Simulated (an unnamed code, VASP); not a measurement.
# Cross-check of Ca (fcc) between VASP and the unnamed code, part 2 of 2

One calculation is typed for both programs; each brings its own data sets. How far apart do they land? The cell is taken from a series of runs on this material, whose earlier steps may have relaxed, scaled, displaced or heated it; both programs get it as it stands.

VASP 6.6.1 and the unnamed code.

So far. Step 2 (unnamed code: single point, B3LYP): The run ends at a pressure of 1.34 GPa.

## Step 3: VASP: single point, B3LYP

Level of this step: B3LYP; plane waves and PAW (Ca_sv) (VASP).

The same cell, functional (in two slightly different forms), mesh and smearing now go to VASP, with its own data sets.

Lines of VASP's logs that name or quote its potential files are left out.

The run reads the wave functions of an earlier VASP run, which isn't shown here.

Input file INCAR:

```
SYSTEM = Ca
PREC = Accurate
ENCUT = 400
EDIFF = 1E-06
NELM = 100
ISMEAR = -1
SIGMA = 0.05
LREAL = .FALSE.
ALGO = Normal
LHFCALC = .TRUE.
AEXX = 0.2
GGA = B3
AGGAX = 0.72
AGGAC = 0.81
ALDAC = 0.19
LASPH = .TRUE.
NBANDS = 11
PRECFOCK = Fast
LORBIT = 11
LWAVE = .FALSE.
LCHARG = .FALSE.
KPAR = 8
ISIF = 2
```

Input file POSCAR:

```
Ca
1.0
    0.0000000000      2.7276619865      2.7276619865
    2.7276619865      0.0000000000      2.7276619865
    2.7276619865      2.7276619865      0.0000000000
Ca
1
Direct
    0.0000000000      0.0000000000      0.0000000000
```

Input file KPOINTS:

```
Automatic mesh
0
Gamma
7 7 7
0 0 0
```

Potentials, in the order of the species: Ca_sv (PBE family, release 64).

The run is started by

```bash
$ mpirun -np 8 vasp_std
```

Numbers of over 12 decimals in the logs are rounded to 6 here.

The log of the run:

```text
[banner, memory and clock lines left out]
running    8 mpi-ranks, on    1 nodes
 distrk:  each k-point on    1 cores,    8 groups
 distr:  one band on    1 cores,    1 groups

 POSCAR found type information on POSCAR Ca
 POSCAR found :  1 types and       1 ions
|                                                                             |
|           W    W    AA    RRRRR   N    N  II  N    N   GGGG   !!!           |
|           W    W   A  A   R    R  NN   N  II  NN   N  G    G  !!!           |
|           W    W  A    A  R    R  N N  N  II  N N  N  G       !!!           |
|           W WW W  AAAAAA  RRRRR   N  N N  II  N  N N  G  GGG   !            |
|           WW  WW  A    A  R   R   N   NN  II  N   NN  G    G                |
|           W    W  A    A  R    R  N    N  II  N    N   GGGG   !!!           |
|                                                                             |
|     For optimal performance we recommend to set                             |
|       NCORE = 2 up to number-of-cores-per-socket                            |
|     NCORE specifies how many cores store one orbital (NPAR=cpu/NCORE).      |
|     This setting can greatly improve the performance of VASP for DFT.       |
|     The default, NCORE=1 might be grossly inefficient on modern             |
|     multi-core architectures or massively parallel machines. Do your        |
|     Unfortunately you need to use the default for GW and RPA                |
|     calculations (for HF NCORE is supported but not extensively tested      |
|     yet).                                                                   |
|                                                                             |

|                                                                             |
|               ----> ADVICE to this user running VASP <----                  |
|                                                                             |
|     You enforced a specific xc type in the INCAR file but a different       |
|     [... a line on the potential file left out ...]
|     I HOPE YOU KNOW WHAT YOU ARE DOING!                                     |
|                                                                             |

 LDA part: xc-table for (Slater(with rela. corr.)+VWN3), standard interpolation
 found WAVECAR, reading the header
 POSCAR, INCAR and KPOINTS ok, starting setup
 FFT: planning ... GRIDC
 FFT: planning ... GRID_SOFT
 FFT: planning ... GRID
 reading WAVECAR
 the WAVECAR file was read successfully
 initial charge from wavefunction
 entering main loop
       N       E                     dE             d eps       ncg     rms          rms(c)
DAV:   1    -0.122642283474E+01   -0.12264E+01   -0.15131E-01   448   0.359E+00    0.138E-01
DAV:   2    -0.123113742594E+01   -0.47146E-02   -0.59190E-03   556   0.475E-01    0.951E-02
DAV:   3    -0.123096946390E+01    0.16796E-03   -0.86807E-04   541   0.215E-01    0.639E-02
DAV:   4    -0.123091189352E+01    0.57570E-04   -0.19580E-04   514   0.987E-02    0.440E-02
DAV:   5    -0.123089748408E+01    0.14409E-04   -0.43130E-05   534   0.391E-02    0.290E-02
DAV:   6    -0.123089441575E+01    0.30683E-05   -0.11583E-05   520   0.174E-02    0.187E-02
DAV:   7    -0.123089433844E+01    0.77308E-07   -0.37532E-06   528   0.938E-03
   1 F= -.12308943E+01 E0= -.12306813E+01  d E =-.426080E-03
```

Hardware: 8 MPI ranks of Intel Xeon Platinum 8259CL at 2.50GHz (Skylake/Cascade Lake), shared host.

Parts of OUTCAR (step 3):

```text
ion  position               nearest neighbor table
   1  0.000  0.000  0.000-

  LATTYP: Found a face centered cubic cell.
 ALAT       =     5.4553239730

 Subroutine GETGRP returns: Found 48 space group operations
 (whereof 48 operations were pure point group operations)

The static configuration has the point symmetry O_h .

 Found     20 irreducible k-points:

   k-points           NKPTS =     20   k-points in BZ     NKDIM =    343   number of bands    NBANDS=     11

   dimension x,y,z NGX =    28 NGY =   28 NGZ =   28
   dimension x,y,z NGXF=    56 NGYF=   56 NGZF=   56

   ENCUT  =  400.0 eV  29.40 Ry    5.42 a.u.   6.29  6.29  6.29*2*pi/ulx,y,z

   NELECT =      10.0000    total number of electrons

 k-points in reciprocal lattice and weights: Automatic mesh
   0.00000000  0.00000000  0.00000000       0.003
   0.14285714  0.00000000  0.00000000       0.023
   0.28571429  0.00000000  0.00000000       0.023
   0.42857143  0.00000000  0.00000000       0.023
   0.14285714  0.14285714  0.00000000       0.017
   0.28571429  0.14285714  0.00000000       0.070
   0.42857143  0.14285714  0.00000000       0.070
  -0.42857143  0.14285714  0.00000000       0.070
  -0.28571429  0.14285714  0.00000000       0.070
[...]
-0.42857143  0.42857143  0.14285714       0.070
  -0.28571429  0.42857143  0.14285714       0.070

  exchange ACFDT corr.  =         0.00000000  see jH, gK, PRB 81, 115126

 average (electrostatic) potential at core
       1 -44.3752

 E-fermi :   2.4397

 k-point     1 :       0.0000    0.0000    0.0000
  band No.  band energies     occupation
      1     -42.8716      2.00000
      2     -22.6882      2.00000
      3     -22.6882      2.00000
      4     -22.6882      2.00000
      5      -2.6878      2.00000
      6       5.6151      0.00000
      7       5.6151      0.00000
      8       5.6151      0.00000
      9       6.7963      0.00000
     10       6.7963      0.00000
    ...

 k-point     2 :       0.1429    0.0000    0.0000
  band No.  band energies     occupation
      1     -42.8683      2.00000
      2     -22.7208      2.00000
      3     -22.6924      2.00000
      4     -22.6924      2.00000
      5      -2.2802      2.00000
      6       5.2033      0.00000
      7       5.7344      0.00000
      8       5.7344      0.00000
      9       6.6958      0.00000
     10       6.6958      0.00000
    ...

 k-point     3 :       0.2857    0.0000    0.0000
  band No.  band energies     occupation
      1     -42.8611      2.00000
      2     -22.7925      2.00000
      3     -22.7019      2.00000
      4     -22.7019      2.00000
      5      -1.1305      2.00000
      6       4.2474      0.00000
      7       5.6991      0.00000
      8       5.6991      0.00000
      9       6.9220      0.00000
     10       6.9220      0.00000
    ...

  Total        0.3345233      0.3345233      0.3345233      0.0000000      0.0000000      0.0000000
  in kB       13.2049042     13.2049042     13.2049042      0.0000000      0.0000000      0.0000000
  external PRESSURE =      13.2049042 kB  Pullay stress =       0.0000000 kB

  energy-cutoff  :      400.00
  volume of cell :       40.59
      direct lattice vectors                 reciprocal lattice vectors
     0.000000000  2.727661986  2.727661986    -0.183307170  0.183307170  0.183307170
     2.727661986  0.000000000  2.727661986     0.183307170 -0.183307170  0.183307170
     2.727661986  2.727661986  0.000000000     0.183307170  0.183307170 -0.183307170

 POSITION                                       TOTAL-FORCE (eV/Angst)
 -----------------------------------------------------------------------------------
      0.00000      0.00000      0.00000         0.000000      0.000000      0.000000
 -----------------------------------------------------------------------------------
    total drift:                                0.000000      0.000000      0.000000

  FREE ENERGIE OF THE ION-ELECTRON SYSTEM (eV)
  ---------------------------------------------------
  free  energy   TOTEN  =        -1.2308943384 eV

  energy  without entropy=       -1.2304682580  energy(sigma->0) =       -1.23068130

 total charge
# of ion       s       p       d       tot
------------------------------------------
    1        2.088   5.836   0.138   8.062

[... 3 further parts left out ...]
```

The run ends at a pressure of 1.32 GPa.

## Step 4: Side by side

Known differences besides the potentials themselves: exact exchange at q = 0 is treated differently, which shows on coarse meshes; VASP keeps PBE cores, the unnamed code makes them for the functional; the cutoff is 420 eV in the unnamed code and 400 eV in VASP; VASP's log shows a relativistic correction to its local exchange, the unnamed code's none; VASP takes a coarser grid for exact exchange (PRECFOCK = Fast). Total energies have different zeros and are not compared.

The two programs side by side:

```
      quantity  unnamed  VASP  difference
pressure (GPa)    1.34  1.32       +0.02
```

## Step 5: Results

| Property | Result |
| --- | --- |
| difference in pressure (single point, B3LYP) | 0.017 GPa |

What this shows: The difference in pressure is 0.017 GPa (single point, B3LYP), within the 1 GPa picked in this series as the mark of a large difference. How closely two codes agree says nothing of how well the functional describes the real material.

[Lines on the potential files, build, host, timing and source positions are cut from VASP's logs without a mark.]

[Logs are printed without paths, hosts, clocks, repeated set-up lines and the standing remarks that a program may print on its own settings, such as how far it seeks lower states.]

[Hosts, paths, dates, database ids (printed as entryN), source tags and the programs' standing remarks are cut or masked in the printed files.]

[VASP runs that did not converge can be left out without a line of their own.]
